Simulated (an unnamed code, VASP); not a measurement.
## Cross-check of NiPSe3 between VASP and the unnamed code

Wanted: the spread between two codes on one cell, functional and k mesh.

Main program and level: unnamed code; plane waves, with VASP 6.6.1 beside it; single point at PBE, DFT+U.

## Step 1: The structure

Symmetry: C2/m, No. 12, monoclinic system. Conventional cell: a = 6.160 Å, b = 10.677 Å, c = 6.932 Å, α = 90.00°, β = 107.18°, γ = 90.00°. Ni has 6 Se at 2.50 to 2.51 Å nearest. Nearest to P lie 1 P at 2.24 Å and 3 Se at 2.25 Å. Nearest to Se lie 1 P at 2.25 Å and 2 Ni at 2.50 Å. Se has 1 P at 2.25 Å and 2 Ni at 2.50 to 2.51 Å nearest. Nearest to Se lie 1 P at 2.25 Å and 2 Ni at 2.50 to 2.51 Å. Farther neighbours and most contacts between anions are not listed.

## Step 2: VASP: single point, PBE, DFT+U

With cell and atoms fixed, the geometry can't cause a difference; cores, projectors, grids and the points listed under the comparison can.

Lines of VASP's logs that name or quote its potential files are left out.

INCAR

```
SYSTEM = NiPSe3
PREC = Normal
ENCUT = 350
EDIFF = 1E-06
NELM = 150
ISMEAR = -1
SIGMA = 0.1
LREAL = Auto
ALGO = Normal
GGA = PE
NBANDS = 86
ISPIN = 2
MAGMOM = 2 -2 2 -2 0 0 0 0 0 0 0 0 0 0 0 0 0 0 0 0
LDAU = .TRUE.
LDAUTYPE = 2
LDAUL = 2 -1 -1
LDAUU = 6 0 0
LDAUJ = 0 0 0
LDAUPRINT = 1
LASPH = .TRUE.
LMAXMIX = 4
LORBIT = 11
LWAVE = .FALSE.
LCHARG = .TRUE.
KPAR = 4
AMIX = 0.2
BMIX = 1E-04
AMIX_MAG = 0.8
BMIX_MAG = 1E-04
```

POSCAR

```
NiPSe3
1.0
    3.0801810000     -5.3383960000      0.0000000000
    6.1603620000     10.6767920000      0.0000000000
   -2.0475230000      0.0000000000      6.6230390000
Ni P Se
4 4 12
Direct
    0.3333510000      0.3333245000      0.0000000000
    0.3333510000      0.8333245000      0.0000000000
    0.6666490000      0.1666755000      0.0000000000
    0.6666490000      0.6666755000      0.0000000000
    0.9435870000      0.4717935000      0.8307960000
    0.9435870000      0.9717935000      0.8307960000
    0.0564130000      0.0282065000      0.1692040000
    0.0564130000      0.5282065000      0.1692040000
    0.2815500000      0.1407750000      0.7688510000
    0.2815500000      0.6407750000      0.7688510000
    0.7184500000      0.3592250000      0.2311490000
    0.7184500000      0.8592250000      0.2311490000
    0.9227560000      0.2822270000      0.7689520000
    0.9227560000      0.7822270000      0.7689520000
    0.5644540000      0.4613780000      0.7689520000
    0.5644540000      0.9613780000      0.7689520000
    0.0772440000      0.2177730000      0.2310480000
    0.0772440000      0.7177730000      0.2310480000
    0.4355460000      0.0386220000      0.2310480000
    0.4355460000      0.5386220000      0.2310480000
```

KPOINTS

```
Automatic mesh
0
Gamma
6 3 4
0 0 0
```

The projector-augmented-wave data sets are Ni, P and Se (PBE family, release 64).

The run is started by

```console
mpirun -np 4 vasp_std
```

Numbers of over 12 decimals in the logs are rounded to 6 here.

What it wrote:

```text
[banner, memory and clock lines left out]
running    4 mpi-ranks, on    1 nodes
 distrk:  each k-point on    1 cores,    4 groups
 distr:  one band on    1 cores,    1 groups

 POSCAR found type information on POSCAR NiP Se
 POSCAR found :  3 types and      20 ions
 LDA part: xc-table for (Slater+PW92), standard interpolation
|                                                                             |
|           W    W    AA    RRRRR   N    N  II  N    N   GGGG   !!!           |
|           W    W   A  A   R    R  NN   N  II  NN   N  G    G  !!!           |
|           W    W  A    A  R    R  N N  N  II  N N  N  G       !!!           |
|           W WW W  AAAAAA  RRRRR   N  N N  II  N  N N  G  GGG   !            |
|           WW  WW  A    A  R   R   N   NN  II  N   NN  G    G                |
|           W    W  A    A  R    R  N    N  II  N    N   GGGG   !!!           |
|                                                                             |
|     Your reciprocal lattice and k-lattice belong to different lattice       |
|     classes:                                                                |
|                                                                             |
|        The reciprocal lattice is triclinic,                                 |
|        whereas your k-lattice is base-centered monoclinic.                  |
|                                                                             |
|     Results are often still useful ...                                      |
|                                                                             |

 POSCAR, INCAR and KPOINTS ok, starting setup
 FFT: planning ... GRIDC
 FFT: planning ... GRID_SOFT
 FFT: planning ... GRID
 WAVECAR not read
 entering main loop
       N       E                     dE             d eps       ncg     rms          rms(c)
DAV:   1     0.838420879429E+03    0.83842E+03   -0.43050E+04 13072   0.105E+03
DAV:   2     0.353249179532E+02   -0.80310E+03   -0.76222E+03 14186   0.268E+02
DAV:   3    -0.703749342791E+02   -0.10570E+03   -0.10219E+03 15408   0.114E+02
DAV:   4    -0.747247812820E+02   -0.43498E+01   -0.42745E+01 15392   0.247E+01
DAV:   5    -0.748618215485E+02   -0.13704E+00   -0.13657E+00 16250   0.422E+00    0.266E+01
DAV:   6    -0.763587633367E+02   -0.14969E+01   -0.12378E+01 16558   0.449E+01    0.217E+01
DAV:   7    -0.768337980600E+02   -0.47503E+00   -0.30229E+00 17718   0.180E+01    0.154E+01
DAV:   8    -0.775613302940E+02   -0.72753E+00   -0.13456E+00 18656   0.105E+01    0.979E+00
DAV:   9    -0.778817595442E+02   -0.32043E+00   -0.21364E+00 16886   0.235E+01    0.407E+00
DAV:  10    -0.780967445236E+02   -0.21498E+00   -0.10775E+00 18878   0.724E+00    0.209E+00
DAV:  11    -0.780793394561E+02    0.17405E-01   -0.34106E-01 16980   0.768E+00    0.136E+00
DAV:  12    -0.780948867397E+02   -0.15547E-01   -0.52188E-02 16064   0.251E+00    0.976E-01
DAV:  13    -0.781042384574E+02   -0.93517E-02   -0.17218E-02 18224   0.186E+00    0.489E-01
DAV:  14    -0.781055723795E+02   -0.13339E-02   -0.19952E-02 19268   0.130E+00    0.132E-01
DAV:  15    -0.781067627322E+02   -0.11904E-02   -0.85534E-03 14510   0.351E-01    0.130E-01
DAV:  16    -0.781068406104E+02   -0.77878E-04   -0.22099E-04 14834   0.126E-01    0.103E-01
DAV:  17    -0.781070762831E+02   -0.23567E-03   -0.22025E-04 20176   0.182E-01    0.708E-02
DAV:  18    -0.781071499020E+02   -0.73619E-04   -0.27758E-04 19614   0.105E-01    0.353E-02
DAV:  19    -0.781071612209E+02   -0.11319E-04   -0.50741E-05 17480   0.358E-02    0.178E-02
DAV:  20    -0.781071635402E+02   -0.23193E-05   -0.61545E-06 16736   0.279E-02    0.139E-02
DAV:  21    -0.781071659814E+02   -0.24412E-05   -0.68944E-06 14332   0.221E-02    0.614E-03
DAV:  22    -0.781071674167E+02   -0.14353E-05   -0.22520E-06 10468   0.143E-02    0.504E-03
DAV:  23    -0.781071678252E+02   -0.40850E-06   -0.13814E-06  8116   0.912E-03
   1 F= -.78107168E+02 E0= -.78106095E+02  d E =-.214644E-02  mag=    -0.0000
```

Parts of OUTCAR (step 2):

```text
ion  position               nearest neighbor table
   1  0.333  0.333  0.000-  15 2.50  17 2.50  11 2.50   9 2.50  20 2.51  13 2.51
   2  0.333  0.833  0.000-  16 2.50  18 2.50  12 2.50  10 2.50  19 2.51  14 2.51
   3  0.667  0.167  0.000-  19 2.50  13 2.50   9 2.50  11 2.50  16 2.51  17 2.51
   4  0.667  0.667  0.000-  20 2.50  14 2.50  10 2.50  12 2.50  15 2.51  18 2.51
   5  0.944  0.472  0.831-   8 2.24  10 2.25  13 2.25  15 2.25
   6  0.944  0.972  0.831-   7 2.24   9 2.25  14 2.25  16 2.25
   7  0.056  0.028  0.169-   6 2.24  12 2.25  17 2.25  19 2.25
   8  0.056  0.528  0.169-   5 2.24  11 2.25  18 2.25  20 2.25
   9  0.282  0.141  0.769-   6 2.25   3 2.50   1 2.50
  10  0.282  0.641  0.769-   5 2.25   4 2.50   2 2.50
  11  0.718  0.359  0.231-   8 2.25   1 2.50   3 2.50
  12  0.718  0.859  0.231-   7 2.25   2 2.50   4 2.50
  13  0.923  0.282  0.769-   5 2.25   3 2.50   1 2.51
  14  0.923  0.782  0.769-   6 2.25   4 2.50   2 2.51
  15  0.564  0.461  0.769-   5 2.25   1 2.50   4 2.51
  16  0.564  0.961  0.769-   6 2.25   2 2.50   3 2.51
  17  0.077  0.218  0.231-   7 2.25   1 2.50   3 2.51
  18  0.077  0.718  0.231-   8 2.25   2 2.50   4 2.51
  19  0.436  0.039  0.231-   7 2.25   3 2.50   2 2.51
  20  0.436  0.539  0.231-   8 2.25   4 2.50   1 2.51

  LATTYP: Found a triclinic cell.
 ALAT       =     8.5691014694
 B/A-ratio  =     0.7192442875
 C/A-ratio  =     1.2453748411
 COS(alpha) =     0.0005462260
 COS(beta)  =     0.2072905507
 COS(gamma) =     0.5998295209

 Subroutine GETGRP returns: Found  2 space group operations
 (whereof  2 operations were pure point group operations)

The static configuration has the point symmetry S_2 .

 Found     38 irreducible k-points:

   k-points           NKPTS =     38   k-points in BZ     NKDIM =     38   number of bands    NBANDS=     86

   dimension x,y,z NGX =    28 NGY =   56 NGZ =   32
   dimension x,y,z NGXF=    56 NGYF=  112 NGZF=   64

   ENCUT  =  350.0 eV  25.72 Ry    5.07 a.u.   9.40 18.80 10.57*2*pi/ulx,y,z

   NELECT =     132.0000    total number of electrons

 k-points in reciprocal lattice and weights: Automatic mesh
   0.00000000  0.00000000  0.00000000       0.014
   0.16666667  0.00000000  0.00000000       0.028
   0.33333333  0.00000000  0.00000000       0.028
   0.50000000  0.00000000  0.00000000       0.014
   0.00000000  0.33333333  0.00000000       0.028
   0.16666667  0.33333333  0.00000000       0.028
   0.33333333  0.33333333  0.00000000       0.028
   0.50000000  0.33333333  0.00000000       0.028
  -0.33333333  0.33333333 -0.00000000       0.028
[...]
-0.33333333  0.33333333  0.50000000       0.028
  -0.16666667  0.33333333  0.50000000       0.028

atom =   1  type =  1  l = 2

 onsite density matrix

spin component  1

  0.9712  0.0191  0.0000  0.0000  0.0001
  0.0191  0.9865 -0.0002  0.0002 -0.0000
  0.0000 -0.0002  0.9655  0.0002 -0.0000
  0.0000  0.0002  0.0002  0.9869 -0.0192
  0.0001 -0.0000 -0.0000 -0.0192  0.9712

spin component  2

  0.7400 -0.3088 -0.0004 -0.0009  0.0004
 -0.3088  0.5014 -0.0003 -0.0011  0.0004
 -0.0004 -0.0003  0.9609 -0.0005  0.0002
 -0.0009 -0.0011 -0.0005  0.5042  0.3078
  0.0004  0.0004  0.0002  0.3078  0.7403

 occupancies and eigenvectors

  o =  0.2890  v =  0.0000  0.0000  0.0000  0.0000  0.0000  0.5214  0.7602  0.0009  0.3197 -0.2192      0.0000  0.0000  0.0000  0.0000  0.0000  0.0000  0.0000  0.0000  0.0000  0.0000
  o =  0.2933  v =  0.0000  0.0000  0.0000  0.0000  0.0000 -0.2191 -0.3198  0.0005  0.7595 -0.5224      0.0000  0.0000  0.0000  0.0000  0.0000  0.0000  0.0000  0.0000  0.0000  0.0000
[...]
k-point     2 :       0.1667    0.0000    0.0000
  band No.  band energies     occupation
    ...
     62       3.0671      1.00000
     63       3.4207      0.99998
     64       3.5023      0.99995
     65       3.5760      0.99990
     66       3.6844      0.99970
     67       5.3182      0.00027
     68       5.4769      0.00005
     69       5.5458      0.00003
     70       5.8245      0.00000
     71       5.9115      0.00000
    ...

 k-point     3 :       0.3333    0.0000    0.0000
  band No.  band energies     occupation
    ...
     62       3.0744      1.00000
     63       3.4869      0.99996
     64       3.5306      0.99994
     65       3.6261      0.99983
     66       3.6630      0.99976
     67       5.3237      0.00025
     68       5.4520      0.00007
     69       5.5323      0.00003
     70       5.7654      0.00000
     71       5.8202      0.00000
    ...

 k-point     4 :       0.5000    0.0000    0.0000
  band No.  band energies     occupation
    ...
     62       3.2090      1.00000
     63       3.4902      0.99996
     64       3.5688      0.99991
     65       3.6013      0.99987
     66       3.6493      0.99979
     67       5.3547      0.00018
     68       5.3982      0.00012
     69       5.6049      0.00002
     70       5.6326      0.00001
     71       5.8206      0.00000
    ...

 k-point     5 :       0.0000    0.3333    0.0000
  band No.  band energies     occupation
    ...
     62       3.0708      1.00000
     63       3.4126      0.99998
     64       3.4824      0.99996
     65       3.5576      0.99992
     66       3.5794      0.99989
     67       5.3511      0.00019
     68       5.6626      0.00001
     69       5.6864      0.00001
     70       5.7798      0.00000
     71       5.9273      0.00000
    ...

 k-point     6 :       0.1667    0.3333    0.0000
  band No.  band energies     occupation
    ...
     62       2.9972      1.00000
     63       3.2690      1.00000
     64       3.4021      0.99998
     65       3.5997      0.99987
     66       3.7262      0.99954
     67       5.4270      0.00009
     68       5.6203      0.00001
     69       5.7251      0.00000
     70       5.7785      0.00000
     71       5.8698      0.00000
    ...

 spin component 2
 k-point     1 :       0.0000    0.0000    0.0000
  band No.  band energies     occupation
    ...
     62       3.3485      0.99999
     63       3.4874      0.99996
     64       3.5258      0.99994
     65       3.5933      0.99988
     66       3.6465      0.99979
     67       5.4176      0.00010
     68       5.4617      0.00006
     69       5.5754      0.00002
     70       5.7469      0.00000
     71       5.8017      0.00000
    ...

  Total        4.8067008      4.3376234     11.6990567      0.0139821      0.0190362      0.0501387
  in kB       17.6788229     15.9535778     43.0285886      0.0514255      0.0700142      0.1844079
  external PRESSURE =      25.5536631 kB  Pullay stress =       0.0000000 kB

  energy-cutoff  :      350.00
  volume of cell :      435.62
      direct lattice vectors                 reciprocal lattice vectors
     3.080181000 -5.338396000  0.000000000     0.162328123 -0.093661092  0.050183996
     6.160362000 10.676792000  0.000000000     0.081164061  0.046830546  0.025091998
    -2.047523000  0.000000000  6.623039000     0.000000000  0.000000000  0.150988089

 POSITION                                       TOTAL-FORCE (eV/Angst)
 -----------------------------------------------------------------------------------
      3.08018      1.77928      0.00000        -0.013639      0.013187      0.000243
      6.16036      7.11767      0.00000        -0.013639      0.013187      0.000243
      3.08018     -1.77928      0.00000         0.013639     -0.013187     -0.000243
      6.16036      3.55912      0.00000         0.013639     -0.013187     -0.000243
      4.11176     -0.00000      5.50239        -0.045367      0.002539      0.596318
      7.19194      5.33840      5.50239        -0.045367      0.002539      0.596318
      0.00108      0.00000      1.12064         0.045367     -0.002539     -0.596318
      3.08126      5.33840      1.12064         0.045367     -0.002539     -0.596318
      0.16021     -0.00000      5.09213        -0.470998     -0.008112     -0.674029
      3.24039      5.33840      5.09213        -0.470998     -0.008112     -0.674029
      3.95263      0.00000      1.53091         0.470998      0.008112      0.674029
      7.03281      5.33840      1.53091         0.470998      0.008112      0.674029
      3.00643     -1.91276      5.09280         0.244791      0.414183     -0.651869
      6.08661      3.42564      5.09280         0.244791      0.414183     -0.651869
      3.00643      1.91276      5.09280         0.234175     -0.411733     -0.651325
      6.08661      7.25115      5.09280         0.234175     -0.411733     -0.651325
      1.10641      1.91276      1.53024        -0.244791     -0.414183      0.651869
      4.18659      7.25115      1.53024        -0.244791     -0.414183      0.651869
      1.10641     -1.91276      1.53024        -0.234175      0.411733      0.651325
      4.18659      3.42564      1.53024        -0.234175      0.411733      0.651325
 -----------------------------------------------------------------------------------
    total drift:                                0.000000      0.000000     -0.000000

  FREE ENERGIE OF THE ION-ELECTRON SYSTEM (eV)
  ---------------------------------------------------
  free  energy   TOTEN  =       -78.1071678252 eV

  energy  without entropy=      -78.1050213880  energy(sigma->0) =      -78.10609461

 total charge
# of ion       s       p       d       tot
------------------------------------------
    1        0.388   0.429   8.303   9.120
    2        0.388   0.429   8.303   9.120
    3        0.388   0.429   8.303   9.120
    4        0.388   0.429   8.303   9.120
    5        1.028   1.368   0.000   2.396
    6        1.028   1.368   0.000   2.396
    7        1.028   1.368   0.000   2.396
    8        1.028   1.368   0.000   2.396
    9        1.483   2.309   0.049   3.841
   10        1.483   2.309   0.049   3.841
   11        1.483   2.309   0.049   3.841
   12        1.483   2.309   0.049   3.841
   13        1.484   2.307   0.049   3.839
   14        1.484   2.307   0.049   3.839
   15        1.484   2.307   0.048   3.840
   16        1.484   2.307   0.048   3.840
   17        1.484   2.307   0.049   3.839
   18        1.484   2.307   0.049   3.839
   19        1.484   2.307   0.048   3.840
   20        1.484   2.307   0.048   3.840
--------------------------------------------------
tot         23.474  34.878  33.793  92.144

 magnetization (x)
# of ion       s       p       d       tot
------------------------------------------
    1        0.004  -0.001   1.434   1.437
    2       -0.004   0.001  -1.434  -1.437
    3        0.004  -0.001   1.434   1.437
    4       -0.004   0.001  -1.434  -1.437
    5        0.000  -0.000   0.000  -0.000
    6       -0.000   0.000   0.000   0.000
    7        0.000  -0.000   0.000  -0.000
    8       -0.000   0.000   0.000   0.000
    9        0.008   0.055   0.001   0.064
   10       -0.008  -0.055  -0.001  -0.064
   11        0.008   0.055   0.001   0.064
   12       -0.008  -0.055  -0.001  -0.064
   13        0.007   0.058   0.001   0.066
   14       -0.007  -0.058  -0.001  -0.066
   15        0.000   0.000   0.000   0.000
   16       -0.000  -0.000  -0.000  -0.000
   17        0.007   0.058   0.001   0.066
   18       -0.007  -0.058  -0.001  -0.066
   19        0.000   0.000   0.000   0.000
   20       -0.000  -0.000  -0.000  -0.000
--------------------------------------------------
tot          0.000   0.000   0.000   0.000
```

The run ends at a pressure of 2.56 GPa, with forces up to 0.82 eV/Å.

[end of part 1 of 2]

[Lines on the potential files, build, host, timing and source positions are cut from VASP's logs without a mark.]

[Logs are printed without paths, hosts, clocks, repeated set-up lines and the standing remarks that a program may print on its own settings, such as how far it seeks lower states.]

[Hosts, paths, dates, database ids (printed as entryN), source tags and the programs' standing remarks are cut or masked in the printed files.]
